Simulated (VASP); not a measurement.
# La3Ga (Pm-3m) in VASP: further runs

Runs on La3Ga. Level: r2SCAN. Tasks: single point.

Program: VASP 6.6.1. These are calculated values, not measurements. Logs are shortened: lines on timing, memory, paths and dates and some standing lists are left out, and cuts for length are marked.

## 1. The cell of the first run

It takes space group Pm-3m (No. 221, cubic). The conventional cell has a = 4.974 Å, b = 4.974 Å, c = 4.974 Å, α = 90.00°, β = 90.00°, γ = 90.00°. Within 4.6 Å of La (site symmetry 4/mmm) lie 8 La at 3.52 Å and 4 Ga at 3.52 Å. Within 4.6 Å of Ga (site symmetry m-3m) lie 12 La at 3.52 Å.

## 2. Single point, r2SCAN

Contents of POSCAR:

```
La3Ga
1.0
    4.9741273795      0.0000000000      0.0000000000
    0.0000000000      4.9741273795      0.0000000000
    0.0000000000      0.0000000000      4.9741273795
La Ga
3 1
Direct
    0.0000000000      0.5000000000      0.5000000000
    0.5000000000      0.5000000000      0.0000000000
    0.5000000000      0.0000000000      0.5000000000
    0.0000000000      0.0000000000      0.0000000000
```

Contents of INCAR.step1:

```
SYSTEM = La3Ga
ALGO     = Normal         ! electronic algorithm
EDIFF    = 1E-4           ! SCF threshold, eV
ENCUT    = 520            ! plane-wave cutoff, eV
GGA      = PE             ! functional
ISMEAR   = -1             ! smearing method
LASPH    = .True.         ! aspherical terms in the spheres
LCHARG   = .False.        ! write CHGCAR
LREAL    = .False.        ! projectors in reciprocal space
LWAVE    = .True.         ! write WAVECAR
NBANDS   = 31             ! bands
NELM     = 60             ! most SCF steps
PREC     = Accurate       ! precision mode
SIGMA    = 0.15           ! smearing width, eV
```

Contents of INCAR.step2:

```
SYSTEM = La3Ga
ALGO     = Normal         ! electronic algorithm
EDIFF    = 1E-6           ! SCF threshold, eV
ENCUT    = 520            ! plane-wave cutoff, eV
ISIF     = 2              ! what is computed and relaxed
ISMEAR   = -1             ! smearing method
ISTART   = 1            
LASPH    = .True.         ! aspherical terms in the spheres
LCHARG   = .False.        ! write CHGCAR
LMIXTAU  = .True.       
LREAL    = .False.        ! projectors in reciprocal space
LWAVE    = .False.        ! write WAVECAR
METAGGA  = R2SCAN         ! meta-GGA
NBANDS   = 31             ! bands
NELM     = 60             ! most SCF steps
PREC     = Accurate       ! precision mode
SIGMA    = 0.15           ! smearing width, eV
```

Contents of KPOINTS:

```
k-points
0
Gamma
  5 5 5
  0 0 0
```

Potentials or basis: VASP PAW PBE potentials, release 64 (La, Ga_d).

Run with:

```bash
cat potpaw_PBE.64/La/POTCAR potpaw_PBE.64/Ga_d/POTCAR > POTCAR
cp INCAR.step1 INCAR
mpirun -np 1 vasp_std > vasp.out
cp INCAR.step2 INCAR
mpirun -np 1 vasp_std > vasp.out
```

OUTCAR:

```text
SYSTEM = La3Ga
   EDIFF = 1E-6
   ENCUT = 520
   ISIF = 2
   ISMEAR = -1
   ISTART = 1
   LASPH = .True.
   LREAL = .False.
   METAGGA = R2SCAN
   NELM = 60
   PREC = Accurate

 ion  position               nearest neighbor table
   1  0.000  0.500  0.500-   2 3.52   3 3.52   2 3.52   3 3.52   2 3.52   3 3.52   2 3.52   3 3.52

   2  0.500  0.500  0.000-   1 3.52   3 3.52   1 3.52   3 3.52   3 3.52   3 3.52   1 3.52   1 3.52

   3  0.500  0.000  0.500-   1 3.52   2 3.52   2 3.52   1 3.52   2 3.52   2 3.52   1 3.52   1 3.52

   4  0.000  0.000  0.000-

  LATTYP: Found a simple cubic cell.
 ALAT       =     4.9741273795

  Lattice vectors:

 A1 = (   4.9741273795,   0.0000000000,   0.0000000000)
 A2 = (   0.0000000000,   4.9741273795,   0.0000000000)
 A3 = (   0.0000000000,   0.0000000000,   4.9741273795)

Analysis of symmetry for initial positions (statically):
=====================================================================
 Subroutine PRICEL returns:
 Original cell was already a primitive cell.

 Routine SETGRP: Setting up the symmetry group for a
 simple cubic supercell.

 Subroutine GETGRP returns: Found 48 space group operations
 (whereof 48 operations were pure point group operations)
 out of a pool of 48 trial point group operations.

The static configuration has the point symmetry O_h .

Analysis of symmetry for dynamics (positions and initial velocities):
=====================================================================
 Subroutine PRICEL returns:
 Original cell was already a primitive cell.

 Routine SETGRP: Setting up the symmetry group for a
 simple cubic supercell.

 Subroutine GETGRP returns: Found 48 space group operations
 (whereof 48 operations were pure point group operations)
 out of a pool of 48 trial point group operations.

The dynamic configuration has the point symmetry O_h .

 Subroutine INISYM returns: Found 48 space group operations
 (whereof 48 operations are pure point group operations),
 and found     1 'primitive' translations

----------------------------------------------------------------------------------------

                                     Primitive cell

  volume of cell :     123.0696

  direct lattice vectors                    reciprocal lattice vectors
     4.974127379  0.000000000  0.000000000     0.201040288  0.000000000  0.000000000
     0.000000000  4.974127379  0.000000000     0.000000000  0.201040288  0.000000000
     0.000000000  0.000000000  4.974127379     0.000000000  0.000000000  0.201040288

  length of vectors
     4.974127379  4.974127379  4.974127379     0.201040288  0.201040288  0.201040288

  position of ions in fractional coordinates (direct lattice)
     0.000000000  0.500000000  0.500000000
     0.500000000  0.500000000  0.000000000
     0.500000000  0.000000000  0.500000000
     0.000000000  0.000000000  0.000000000

  ion indices of the primitive-cell ions
   primitive index   ion index
                 1           1
                 2           2
                 3           3
                 4           4

----------------------------------------------------------------------------------------

 KPOINTS: k-points

Automatic generation of k-mesh.
 Grid dimensions read from file:
 generate k-points for:    5    5    5

 Generating k-lattice:

  Cartesian coordinates                     Fractional coordinates (reciprocal lattice)
     0.040208058  0.000000000  0.000000000     0.200000000  0.000000000  0.000000000
     0.000000000  0.040208058  0.000000000     0.000000000  0.200000000  0.000000000
     0.000000000  0.000000000  0.040208058     0.000000000  0.000000000  0.200000000

  Length of vectors
     0.040208058  0.040208058  0.040208058

  Shift w.r.t. Gamma in fractional coordinates (k-lattice)
     0.000000000  0.000000000  0.000000000

 Subroutine IBZKPT returns following result:
 ===========================================

 Found     10 irreducible k-points:

 Following reciprocal coordinates:
            Coordinates               Weight
  0.000000  0.000000  0.000000      1.000000
  0.200000  0.000000  0.000000      6.000000
  0.400000  0.000000  0.000000      6.000000
  0.200000  0.200000  0.000000     12.000000
  0.400000  0.200000  0.000000     24.000000
  0.400000  0.400000  0.000000     12.000000
  0.200000  0.200000  0.200000      8.000000
  0.400000  0.200000  0.200000     24.000000
  0.400000  0.400000  0.200000     24.000000
  0.400000  0.400000  0.400000      8.000000
   k-points           NKPTS =     10   k-points in BZ     NKDIM =     10   number of bands    NBANDS=     31
   number of dos      NEDOS =    301   number of ions     NIONS =      4
   total plane-waves  NPLWV =  64000
   dimension x,y,z NGX =    40 NGY =   40 NGZ =   40
   dimension x,y,z NGXF=    80 NGYF=   80 NGZF=   80
   ions per type =               3   1
   NGX,Y,Z   is equivalent  to a cutoff of  13.37, 13.37, 13.37 a.u.
   NGXF,Y,Z  is equivalent  to a cutoff of  26.74, 26.74, 26.74 a.u.
 SYSTEM =  La3Ga
   PREC   = accura    normal or accurate (medium, high low for compatibility)
   ISTART =      1    job   : 0-new  1-cont  2-samecut
   ICHARG =      0    charge: 1-file 2-atom 10-const
   ISPIN  =      1    spin polarized calculation?
   LNONCOLLINEAR =      F non collinear calculations
   LSORBIT =      F    spin-orbit coupling
   LASPH  =      T    aspherical Exc in radial PAW
   ENCUT  =  520.0 eV  38.22 Ry    6.18 a.u.   9.25  9.25  9.25*2*pi/ulx,y,z
   NELM   =     60;   NELMIN=  2; NELMDL=  0     # of ELM steps
   EDIFF  = 0.1E-05   stopping-criterion for ELM
   LREAL  =      F    real-space projection
   EDIFFG = 0.1E-04   stopping-criterion for IOM
   NSW    =      0    number of steps for IOM
   IBRION =     -1    ionic relax: 0-MD 1-quasi-New 2-CG
   NFREE  =      0    steps in history (QN), initial steepest desc. (CG)
   ISIF   =      2    stress and relaxation
   ISYM   =      2    0-nonsym 1-usesym 2-fastsym
   POTIM  = 0.5000    time-step for ionic-motion
   TEBEG  =    0.0;   TEEND  =   0.0 temperature during run
   PSTRESS=    0.0 pullay stress
   NELECT =      46.0000    total number of electrons
   NUPDOWN=      -1.0000    fix difference up-down
   EMIN   =  10.00;   EMAX   =-10.00  energy-range for DOS
   EFERMI =   0.00;   METHOD = LEGACY
   ISMEAR =    -1;   SIGMA  =   0.15  broadening in eV -4-tet -1-fermi 0-gaus
   EFERMI_NEDOS =   21; number of points for ismear=-14 and -15
   IALGO  =     38    algorithm
   IMIX   =      4    mixing-type and parameters
     AMIX     =   0.40;   BMIX     =  1.00
     AMIX_MAG =   1.60;   BMIX_MAG =  1.00
  volume/ion in A,a.u.               =      30.77       207.63
  Fermi-wavevector in a.u.,A,eV,Ry     =   1.179263  2.228483 18.921083  1.390660
  Thomas-Fermi vector in A             =   2.315577
   LORBIT       =      0    0 simple, 1 ext, 2 COOP (PROOUT), +10 PAW based schemes
   METAGGA = R2SCAN    functional components
   LHFCALC =     F    Hartree Fock is set to
   AEXX    =    0.0000 exact exchange contribution
   IVDW    =     0    specifies the selected vdW correction
   LEPSILON=     F    determine dielectric tensor
   LRPA    =     F    only Hartree local field effects (RPA)
 non-spin polarized calculation
  energy-cutoff  :      520.00
  volume of cell :      123.07
 maximum number of plane-waves:      3333
 NGX is ok and might be reduce to    40
   NGX = 19   NGY = 19   NGZ = 19

 number of electron      45.9999989 magnetization

 Free energy of the ion-electron system (eV)
  ---------------------------------------------------
  ext. energy  EPLUGINS =         0.00000000
  ---------------------------------------------------
  free energy    TOTEN  =      -102.07944672 eV

  energy without entropy =     -101.74973472  energy(sigma->0) =     -101.91459072

 E-fermi :   7.9959     XC(G=0): -10.7363

 val. band max:        7.9742560714   @ k =   0.4000   0.4000   0.2000
 cond. band min:       8.0643285166   @ k =   0.4000   0.4000   0.4000
 fundamental gap:      0.0900724452
 Fermi energy:         7.9959335344

 k-point     1 :       0.0000    0.0000    0.0000
  band No.  band energies     occupation
      1     -26.0998      2.00000
      2     -25.6799      2.00000
      3     -25.6799      2.00000
      4     -10.0218      2.00000
      5     -10.0218      2.00000
      6     -10.0218      2.00000
[... 23 lines left out ...]
     30      10.2020      0.00000
     31      10.2032      0.00000

 k-point     2 :       0.2000    0.0000    0.0000
  band No.  band energies     occupation
      1     -26.0656      2.00000
      2     -25.7161      2.00000
      3     -25.6792      2.00000
      4      -9.9468      2.00000
      5      -9.9468      2.00000
      6      -9.9074      2.00000
[... 23 lines left out ...]
     30      10.2031      0.00000
     31      10.2060      0.00000

 k-point     3 :       0.4000    0.0000    0.0000
  band No.  band energies     occupation
      1     -25.9854      2.00000
      2     -25.7995      2.00000
      3     -25.6781      2.00000
      4      -9.7874      2.00000
      5      -9.7874      2.00000
      6      -9.5831      2.00000
[... 23 lines left out ...]
     30      10.0066      0.00000
     31      10.0100      0.00000

 k-point     4 :       0.2000    0.2000    0.0000
  band No.  band energies     occupation
      1     -26.0337      2.00000
      2     -25.7290      2.00000
      3     -25.6987      2.00000
      4     -10.0143      2.00000
      5      -9.8689      2.00000
      6      -9.6884      2.00000
[... 159 lines left out ...]
     30      10.0132      0.00000
     31      10.1463      0.00000

 k-point     9 :       0.4000    0.4000    0.2000
  band No.  band energies     occupation
      1     -25.8768      2.00000
      2     -25.8056      2.00000
      3     -25.7754      2.00000
      4     -10.2654      2.00000
      5      -9.8184      2.00000
      6      -9.5747      2.00000
[... 23 lines left out ...]
     30      10.0506      0.00000
     31      10.1258      0.00000

 k-point    10 :       0.4000    0.4000    0.4000
  band No.  band energies     occupation
      1     -25.8448      2.00000
      2     -25.8040      2.00000
      3     -25.8040      2.00000
      4     -10.5208      2.00000
      5      -9.8177      2.00000
      6      -9.7992      2.00000
[... 23 lines left out ...]
     30      10.0863      0.00000
     31      10.0981      0.00000

------------------------ aborting loop because EDIFF is reached ----------------------------------------

  FORCE on cell =-STRESS in cart. coord.  units (eV):
  Direction    XX          YY          ZZ          XY          YZ          ZX
  --------------------------------------------------------------------------------------
  -------------------------------------------------------------------------------------
  Total       -0.6106456     -0.6106456     -0.6106456      0.0000000      0.0000000      0.0000000
  in kB       -7.9496705     -7.9496705     -7.9496705      0.0000000      0.0000000      0.0000000
  external PRESSURE =      -7.9496705 kB  Pullay stress =       0.0000000 kB

 VOLUME and BASIS-vectors are now :
 -----------------------------------------------------------------------------
  energy-cutoff  :      520.00
  volume of cell :      123.07
      direct lattice vectors                 reciprocal lattice vectors
     4.974127379  0.000000000  0.000000000     0.201040288  0.000000000  0.000000000
     0.000000000  4.974127379  0.000000000     0.000000000  0.201040288  0.000000000
     0.000000000  0.000000000  4.974127379     0.000000000  0.000000000  0.201040288

 POSITION                                       TOTAL-FORCE (eV/Angst)
 -----------------------------------------------------------------------------------
      0.00000      2.48706      2.48706         0.000000      0.000000      0.000000
      2.48706      2.48706      0.00000         0.000000      0.000000      0.000000
      2.48706      0.00000      2.48706         0.000000      0.000000      0.000000
      0.00000      0.00000      0.00000         0.000000      0.000000      0.000000
 -----------------------------------------------------------------------------------
    total drift:                                0.000000      0.000000     -0.000000

  FREE ENERGIE OF THE ION-ELECTRON SYSTEM (eV)
  ---------------------------------------------------
  free  energy   TOTEN  =      -102.0794467246 eV

  energy  without entropy=     -101.7497347162  energy(sigma->0) =     -101.91459072
```

Run time: 1.8 min. Hardware: 1 thread of Intel Xeon 6975P-C (Granite Rapids), shared host; peak memory 0.28 GiB.

Results:

```yaml
Free_energy: -102.0794 eV
Pressure: -0.8 GPa
Band_gap_on_the_k_mesh: zero (bands 23 and 24 overlap by 1.19 eV)
```

Caveat: the PAW data sets were made with another functional, which shifts forces and pressure a little; spin-orbit coupling is left out, which moves the levels of the heavy elements.

## 3. Single point, r2SCAN

This run uses another cell than the first one, of 31.57 Å³/atom.

Contents of POSCAR:

```
La3Ga
1.0
    5.0168258403      0.0000000000      0.0000000000
    0.0000000000      5.0168258403      0.0000000000
    0.0000000000      0.0000000000      5.0168258403
La Ga
3 1
Direct
    0.0000000000      0.5000000000      0.5000000000
    0.5000000000      0.5000000000      0.0000000000
    0.5000000000      0.0000000000      0.5000000000
    0.0000000000      0.0000000000      0.0000000000
```

Contents of INCAR.step1:

```
ALGO     = Normal         # electronic algorithm
EDIFF    = 1E-4           # SCF threshold, eV
ENCUT    = 520            # plane-wave cutoff, eV
GGA      = PE             # functional
ISMEAR   = -1             # smearing method
LASPH    = T              # aspherical terms in the spheres
LCHARG   = F              # write CHGCAR
LREAL    = F              # projectors in reciprocal space
LWAVE    = T              # write WAVECAR
NBANDS   = 31             # bands
NELM     = 100            # most SCF steps
PREC     = Accurate       # precision mode
SIGMA    = 0.15           # smearing width, eV
```

Contents of INCAR.step2:

```
ALGO     = Normal         # electronic algorithm
EDIFF    = 1E-6           # SCF threshold, eV
ENCUT    = 520            # plane-wave cutoff, eV
ISIF     = 2              # what is computed and relaxed
ISMEAR   = -1             # smearing method
ISTART   = 1            
LASPH    = T              # aspherical terms in the spheres
LCHARG   = F              # write CHGCAR
LMIXTAU  = T            
LREAL    = F              # projectors in reciprocal space
LWAVE    = F              # write WAVECAR
METAGGA  = R2SCAN         # meta-GGA
NBANDS   = 31             # bands
NELM     = 100            # most SCF steps
PREC     = Accurate       # precision mode
SIGMA    = 0.15           # smearing width, eV
```

Contents of KPOINTS:

```
k-points
0
Gamma
  5 5 5
```

Potentials or basis: VASP PAW PBE potentials, release 64 (La, Ga_d).

Run with:

```bash
cat potpaw_PBE.64/La/POTCAR potpaw_PBE.64/Ga_d/POTCAR > POTCAR
cp INCAR.step1 INCAR
mpirun -np 1 vasp_std > vasp.out
cp INCAR.step2 INCAR
mpirun -np 1 vasp_std > vasp.out
```

Wall time 2.1 min (1 thread of Intel Xeon 6975P-C (Granite Rapids), shared host); peak memory 0.27 GiB.

The run converged. Its results:

* Free energy: -102.0548 eV
* Pressure: -1.7 GPa
* Band gap on the k mesh: zero (bands 23 and 24 overlap by 1.16 eV)

Levels at points of the mesh, in eV from the Fermi level:
| k point | band 20 | band 21 | band 22 | band 23 | band 24 | band 25 | band 26 | band 27 |
| --- | --- | --- | --- | --- | --- | --- | --- | --- |
| (0.00, 0.00, 0.00) | -0.96 | -0.96 | -0.96 | -0.88 | -0.88 | 0.77 | 0.77 | 0.77 |

Caveat: the PAW data sets were made with another functional, which shifts forces and pressure a little; spin-orbit coupling is left out, which moves the levels of the heavy elements.

## 4. Single point, r2SCAN

This run uses another cell than the first one, of 32.37 Å³/atom.

Contents of POSCAR:

```
La3Ga
1.0
    5.0588095984      0.0000000000      0.0000000000
    0.0000000000      5.0588095984      0.0000000000
    0.0000000000      0.0000000000      5.0588095984
La Ga
3 1
Direct
    0.0000000000      0.5000000000      0.5000000000
    0.5000000000      0.5000000000      0.0000000000
    0.5000000000      0.0000000000      0.5000000000
    0.0000000000      0.0000000000      0.0000000000
```

Contents of INCAR.step1:

```
PREC = Accurate
ENCUT = 520
ISMEAR = -1
SIGMA = 0.15
LREAL = F
LASPH = T
NELM = 60
NBANDS = 31
GGA = PE
ALGO = Normal
EDIFF = 1E-4
LWAVE = T
LCHARG = F
```

Contents of INCAR.step2:

```
PREC = Accurate
ENCUT = 520
EDIFF = 1E-6
ISMEAR = -1
SIGMA = 0.15
LREAL = F
LASPH = T
NELM = 60
ALGO = Normal
ISIF = 2
LWAVE = F
LCHARG = T
METAGGA = R2SCAN
LMIXTAU = T
LELF = T
LVHAR = T
NBANDS = 31
ISTART = 1
```

Contents of KPOINTS:

```
regular mesh
0
Gamma
  5 5 5
```

Run with:

```bash
cat potpaw_PBE.64/La/POTCAR potpaw_PBE.64/Ga_d/POTCAR > POTCAR
cp INCAR.step1 INCAR
mpirun -np 1 vasp_std > vasp.out
cp INCAR.step2 INCAR
mpirun -np 1 vasp_std > vasp.out
```

Run time: 1.8 min. Hardware: 1 thread of Intel Xeon 6975P-C (Granite Rapids), shared host; peak memory 0.28 GiB.

The run converged. Its results:

```
Free energy            : -102.0131 eV
Pressure               : -2.5 GPa
Band gap on the k mesh : zero (bands 23 and 24 overlap by 1.12 eV)
```

Levels at points of the mesh, in eV from the Fermi level:
```csv
k point,band 19,band 20,band 21,band 22,band 23,band 24,band 25,band 26,band 27,band 28
"(0.00, 0.00, 0.00)",-2.89,-0.91,-0.91,-0.91,-0.84,-0.84,0.75,0.75,0.75,1.70
```

Caveat: the PAW data sets were made with another functional, which shifts forces and pressure a little; spin-orbit coupling is left out, which moves the levels of the heavy elements.

## 5. Overview

| cell | gap on the mesh (eV) | pressure (GPa) |
| --- | --- | --- |
| a = 4.974 Å, 4 atoms | none | -0.8 |
| a = 5.017 Å, 4 atoms | none | -1.7 |
| a = 5.059 Å, 4 atoms | none | -2.5 |

Alike in all rows: task single point; level r2SCAN; potentials or basis VASP PAW PBE potentials, release 64 (La, Ga_d); no spin polarisation; k mesh 5 × 5 × 5; cutoff (eV) 520; smearing fermi-dirac 0.15 eV.

Caveats: the PAW data sets were made with another functional, which shifts forces and pressure a little; spin-orbit coupling is left out, which moves the levels of the heavy elements.

Absolute energies hang on the potentials; compare differences alone.
